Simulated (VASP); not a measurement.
# BRh (P6_3/mmc) in VASP: single point with r2SCAN

Aim: the single point of BRh with r2SCAN.

All numbers are computed with VASP 6.6.1; they aren't measurements. Logs are shortened: lines on timing, memory, paths and dates and some standing lists are left out, and cuts for length are marked.

## (1) The cell of the first run

Symmetry: P6_3/mmc, No. 194, hexagonal system. Conventional cell: a = 2.982 Å, b = 2.982 Å, c = 5.556 Å, α = 90.00°, β = 90.00°, γ = 120.00°. B (site symmetry -6m2) has 6 Rh at 2.21 Å and 6 B at 2.98 Å within 3.0 Å. Rh (site symmetry -3m) has 6 B at 2.21 Å and 8 Rh at 2.78 to 2.98 Å within 3.0 Å.

## (2) Single point, r2SCAN

Input file POSCAR:

```
BRh
1.0
    2.9818521809      0.0000000000      0.0000000000
   -1.4909260904      2.5823597390      0.0000000000
    0.0000000000      0.0000000000      5.5555820000
B Rh
2 2
Direct
    0.6666666667      0.3333333333      0.7500000000
    0.3333333333      0.6666666667      0.2500000000
    0.0000000000      0.0000000000      0.0000000000
    0.0000000000      0.0000000000      0.5000000000
```

Input file INCAR.step1:

```
PREC = Accurate
ENCUT = 520
ISMEAR = -1
SIGMA = 0.05
LREAL = F
LASPH = T
NELM = 100
NBANDS = 26
GGA = PE
ALGO = Normal
EDIFF = 1E-4
LWAVE = T
LCHARG = F
```

Input file INCAR.step2:

```
PREC = Accurate
ENCUT = 520
EDIFF = 1E-7
ISMEAR = -1
SIGMA = 0.05
LREAL = F
LASPH = T
NELM = 100
ALGO = Normal
ISIF = 2
LWAVE = F
LCHARG = T
METAGGA = R2SCAN
LMIXTAU = T
LELF = T
LVHAR = T
NBANDS = 26
ISTART = 1
```

Input file KPOINTS:

```
regular mesh
0
Gamma
  16 16 8
```

Potentials or basis: VASP PAW PBE potentials, release 64 (B, Rh_pv).

The run is started by

```bash
$ cat potpaw_PBE.64/B/POTCAR potpaw_PBE.64/Rh_pv/POTCAR > POTCAR
$ cp INCAR.step1 INCAR
$ mpirun -np 1 vasp_std > vasp.out
$ cp INCAR.step2 INCAR
$ mpirun -np 1 vasp_std > vasp.out
```

OUTCAR:

```text
PREC = Accurate
   ENCUT = 520
   EDIFF = 1E-7
   ISMEAR = -1
   LREAL = F
   LASPH = T
   NELM = 100
   ISIF = 2
   METAGGA = R2SCAN
   ISTART = 1

 ion  position               nearest neighbor table
   1  0.667  0.333  0.750-   3 2.21   4 2.21   3 2.21   4 2.21   3 2.21   4 2.21
   2  0.333  0.667  0.250-   3 2.21   4 2.21   3 2.21   4 2.21   3 2.21   4 2.21
   3  0.000  0.000  0.000-   1 2.21   2 2.21   2 2.21   1 2.21   1 2.21   2 2.21   4 2.78   4 2.78

   4  0.000  0.000  0.500-   1 2.21   2 2.21   2 2.21   1 2.21   1 2.21   2 2.21   3 2.78   3 2.78

  LATTYP: Found a hexagonal cell.
 ALAT       =     2.9818521809
 C/A-ratio  =     1.8631312563

  Lattice vectors:

 A1 = (   2.9818521809,   0.0000000000,   0.0000000000)
 A2 = (  -1.4909260904,   2.5823597390,   0.0000000000)
 A3 = (   0.0000000000,   0.0000000000,   5.5555820000)

Analysis of symmetry for initial positions (statically):
=====================================================================
 Subroutine PRICEL returns:
 Original cell was already a primitive cell.

 Routine SETGRP: Setting up the symmetry group for a
 hexagonal supercell.

 Subroutine GETGRP returns: Found 24 space group operations
 (whereof 12 operations were pure point group operations)
 out of a pool of 24 trial point group operations.

The static configuration has the point symmetry D_3d.
 The point group associated with its full space group is D_6h.

Analysis of symmetry for dynamics (positions and initial velocities):
=====================================================================
 Subroutine PRICEL returns:
 Original cell was already a primitive cell.

 Routine SETGRP: Setting up the symmetry group for a
 hexagonal supercell.

 Subroutine GETGRP returns: Found 24 space group operations
 (whereof 12 operations were pure point group operations)
 out of a pool of 24 trial point group operations.

The dynamic configuration has the point symmetry D_3d.
 The point group associated with its full space group is D_6h.

 Subroutine INISYM returns: Found 24 space group operations
 (whereof 12 operations are pure point group operations),
 and found     1 'primitive' translations

----------------------------------------------------------------------------------------

                                     Primitive cell

  volume of cell :      42.7792

  direct lattice vectors                    reciprocal lattice vectors
     2.981852181  0.000000000  0.000000000     0.335362030  0.193621358  0.000000000
    -1.490926090  2.582359739  0.000000000     0.000000000  0.387242716  0.000000000
     0.000000000  0.000000000  5.555582000     0.000000000  0.000000000  0.179999143

  length of vectors
     2.981852181  2.981852181  5.555582000     0.387242716  0.387242716  0.179999143

  position of ions in fractional coordinates (direct lattice)
     0.666666667  0.333333333  0.750000000
     0.333333333  0.666666667  0.250000000
     0.000000000  0.000000000  0.000000000
     0.000000000  0.000000000  0.500000000

  ion indices of the primitive-cell ions
   primitive index   ion index
                 1           1
                 2           2
                 3           3
                 4           4

----------------------------------------------------------------------------------------

 KPOINTS: regular mesh

Automatic generation of k-mesh.
 Grid dimensions read from file:
 generate k-points for:   16   16    8

 Generating k-lattice:

  Cartesian coordinates                     Fractional coordinates (reciprocal lattice)
     0.020960127  0.012101335  0.000000000     0.062500000 -0.000000000  0.000000000
     0.000000000  0.024202670  0.000000000     0.000000000  0.062500000  0.000000000
     0.000000000  0.000000000  0.022499893     0.000000000  0.000000000  0.125000000

  Length of vectors
     0.024202670  0.024202670  0.022499893

  Shift w.r.t. Gamma in fractional coordinates (k-lattice)
     0.000000000  0.000000000  0.000000000

 Subroutine IBZKPT returns following result:
 ===========================================

 Found    150 irreducible k-points:

 Following reciprocal coordinates:
            Coordinates               Weight
  0.000000  0.000000  0.000000      1.000000
  0.062500  0.000000  0.000000      6.000000
  0.125000  0.000000  0.000000      6.000000
  0.187500  0.000000  0.000000      6.000000
  0.250000  0.000000  0.000000      6.000000
  0.312500  0.000000  0.000000      6.000000
[... 16 lines left out ...]
  0.187500  0.187500  0.000000      6.000000
  0.250000  0.187500  0.000000     12.000000
 [... further k-points ...]
   k-points           NKPTS =    150   k-points in BZ     NKDIM =    150   number of bands    NBANDS=     26
   number of dos      NEDOS =    301   number of ions     NIONS =      4
   total plane-waves  NPLWV =  24192
   dimension x,y,z NGX =    24 NGY =   24 NGZ =   42
   dimension x,y,z NGXF=    48 NGYF=   48 NGZF=   84
   ions per type =               2   2
   NGX,Y,Z   is equivalent  to a cutoff of  13.38, 13.38, 12.57 a.u.
   NGXF,Y,Z  is equivalent  to a cutoff of  26.76, 26.76, 25.14 a.u.
 SYSTEM =  unknown system
   PREC   = accura    normal or accurate (medium, high low for compatibility)
   ISTART =      1    job   : 0-new  1-cont  2-samecut
   ICHARG =      0    charge: 1-file 2-atom 10-const
   ISPIN  =      1    spin polarized calculation?
   LNONCOLLINEAR =      F non collinear calculations
   LSORBIT =      F    spin-orbit coupling
   LASPH  =      T    aspherical Exc in radial PAW
   ENCUT  =  520.0 eV  38.22 Ry    6.18 a.u.   5.54  5.54 10.33*2*pi/ulx,y,z
   NELM   =    100;   NELMIN=  2; NELMDL=  0     # of ELM steps
   EDIFF  = 0.1E-06   stopping-criterion for ELM
   LREAL  =      F    real-space projection
   EDIFFG = 0.1E-05   stopping-criterion for IOM
   NSW    =      0    number of steps for IOM
   IBRION =     -1    ionic relax: 0-MD 1-quasi-New 2-CG
   NFREE  =      0    steps in history (QN), initial steepest desc. (CG)
   ISIF   =      2    stress and relaxation
   ISYM   =      2    0-nonsym 1-usesym 2-fastsym
   POTIM  = 0.5000    time-step for ionic-motion
   TEBEG  =    0.0;   TEEND  =   0.0 temperature during run
   PSTRESS=    0.0 pullay stress
   NELECT =      36.0000    total number of electrons
   NUPDOWN=      -1.0000    fix difference up-down
   EMIN   =  10.00;   EMAX   =-10.00  energy-range for DOS
   EFERMI =   0.00;   METHOD = LEGACY
   ISMEAR =    -1;   SIGMA  =   0.05  broadening in eV -4-tet -1-fermi 0-gaus
   EFERMI_NEDOS =   21; number of points for ismear=-14 and -15
   IALGO  =     38    algorithm
   IMIX   =      4    mixing-type and parameters
     AMIX     =   0.40;   BMIX     =  1.00
     AMIX_MAG =   1.60;   BMIX_MAG =  1.00
  volume/ion in A,a.u.               =      10.69        72.17
  Fermi-wavevector in a.u.,A,eV,Ry     =   1.545604  2.920768 32.502839  2.388891
  Thomas-Fermi vector in A             =   2.650959
   LORBIT       =      0    0 simple, 1 ext, 2 COOP (PROOUT), +10 PAW based schemes
   METAGGA = R2SCAN    functional components
   LHFCALC =     F    Hartree Fock is set to
   AEXX    =    0.0000 exact exchange contribution
   IVDW    =     0    specifies the selected vdW correction
   LEPSILON=     F    determine dielectric tensor
   LRPA    =     F    only Hartree local field effects (RPA)
 non-spin polarized calculation
  energy-cutoff  :      520.00
  volume of cell :       42.78
 maximum number of plane-waves:      1185
 NGX is ok and might be reduce to    24
   NGX = 11   NGY = 11   NGZ = 21

 number of electron      35.9999990 magnetization

 Free energy of the ion-electron system (eV)
  ---------------------------------------------------
  ext. energy  EPLUGINS =         0.00000000
  ---------------------------------------------------
  free energy    TOTEN  =       -63.76240637 eV

  energy without entropy =      -63.74938416  energy(sigma->0) =      -63.75589526

 E-fermi :  10.2240     XC(G=0): -14.2131

 val. band max:       10.2235271107   @ k =   0.4375   0.0000   0.1250
 cond. band min:      10.2301793436   @ k =   0.3125   0.2500   0.0000
 fundamental gap:      0.0066522328
 Fermi energy:        10.2240227567

 k-point     1 :       0.0000    0.0000    0.0000
  band No.  band energies     occupation
      1     -38.8383      2.00000
      2     -38.5046      2.00000
      3     -38.2392      2.00000
      4     -38.2392      2.00000
      5     -38.2072      2.00000
      6     -38.2072      2.00000
[... 18 lines left out ...]
     25      20.6156      0.00000
     26      24.5962      0.00000

 k-point     2 :       0.0625    0.0000    0.0000
  band No.  band energies     occupation
      1     -38.8369      2.00000
      2     -38.5036      2.00000
      3     -38.2480      2.00000
      4     -38.2414      2.00000
      5     -38.2156      2.00000
      6     -38.2093      2.00000
[... 18 lines left out ...]
     25      20.9465      0.00000
     26      24.4214      0.00000

 k-point     3 :       0.1250    0.0000    0.0000
  band No.  band energies     occupation
      1     -38.8328      2.00000
      2     -38.5006      2.00000
      3     -38.2730      2.00000
      4     -38.2475      2.00000
      5     -38.2395      2.00000
      6     -38.2150      2.00000
[... 18 lines left out ...]
     25      21.6472      0.00000
     26      24.2217      0.00000

 k-point     4 :       0.1875    0.0000    0.0000
  band No.  band energies     occupation
      1     -38.8266      2.00000
      2     -38.4962      2.00000
      3     -38.3102      2.00000
      4     -38.2752      2.00000
      5     -38.2567      2.00000
      6     -38.2237      2.00000
[... 18 lines left out ...]
     25      22.2800      0.00000
     26      24.3288      0.00000
[... 496 lines left out ...]
      1     -38.7990      2.00000
      2     -38.4762      2.00000
      3     -38.4561      2.00000
      4     -38.4149      2.00000
      5     -38.3166      2.00000
      6     -38.2805      2.00000
[... 18 lines left out ...]
     25      20.9662      0.00000
     26      21.9663      0.00000

 k-point    23 :       0.1875    0.1875    0.0000
  band No.  band energies     occupation
      1     -38.8104      2.00000
      2     -38.4844      2.00000
      3     -38.3910      2.00000
      4     -38.3525      2.00000
      5     -38.2973      2.00000
      6     -38.2623      2.00000
[... 18 lines left out ...]
     25      22.3850      0.00000
     26      24.0408      0.00000

 k-point    24 :       0.2500    0.1875    0.0000
  band No.  band energies     occupation
      1     -38.8047      2.00000
      2     -38.4803      2.00000
      3     -38.4152      2.00000
      4     -38.3757      2.00000
      5     -38.3155      2.00000
      6     -38.2796      2.00000
[... 18 lines left out ...]
     25      21.2162      0.00000
     26      23.5395      0.00000

 [... further k-points ...]

------------------------ aborting loop because EDIFF is reached ----------------------------------------

  FORCE on cell =-STRESS in cart. coord.  units (eV):
  Direction    XX          YY          ZZ          XY          YZ          ZX
  --------------------------------------------------------------------------------------
  -------------------------------------------------------------------------------------
  Total       -1.3526001     -1.3526001     -1.5155690     -0.0000000      0.0000000     -0.0000000
  in kB      -50.6579477    -50.6579477    -56.7615008     -0.0000000      0.0000000     -0.0000000
  external PRESSURE =     -52.6924654 kB  Pullay stress =       0.0000000 kB

 VOLUME and BASIS-vectors are now :
 -----------------------------------------------------------------------------
  energy-cutoff  :      520.00
  volume of cell :       42.78
      direct lattice vectors                 reciprocal lattice vectors
     2.981852181  0.000000000  0.000000000     0.335362030  0.193621358  0.000000000
    -1.490926090  2.582359739  0.000000000     0.000000000  0.387242716  0.000000000
     0.000000000  0.000000000  5.555582000     0.000000000  0.000000000  0.179999143

 POSITION                                       TOTAL-FORCE (eV/Angst)
 -----------------------------------------------------------------------------------
      1.49093      0.86079      4.16669        -0.000000     -0.000000      0.000000
     -0.00000      1.72157      1.38890        -0.000000      0.000000      0.000000
      0.00000      0.00000      0.00000         0.000000      0.000000      0.000000
      0.00000      0.00000      2.77779         0.000000      0.000000      0.000000
 -----------------------------------------------------------------------------------
    total drift:                               -0.000000      0.000000     -0.000000

  FREE ENERGIE OF THE ION-ELECTRON SYSTEM (eV)
  ---------------------------------------------------
  free  energy   TOTEN  =       -63.7624063683 eV

  energy  without entropy=      -63.7493841570  energy(sigma->0) =      -63.75589526
```

It took 8.9 min on 1 thread of AMD EPYC 7R13 (Zen 3), shared host; peak memory 0.25 GiB.

What came out:

- Free energy: -63.7624 eV
- Pressure: -5.3 GPa
- Band gap on the k mesh: zero (bands 18 and 19 overlap by 0.48 eV)

Stress tensor (GPa, compression positive):
```
-5.07  0.00  0.00
 0.00 -5.07  0.00
 0.00  0.00 -5.68
```

Caveat: the cell stands under tension; the PAW data sets were made with another functional, which shifts forces and pressure a little.
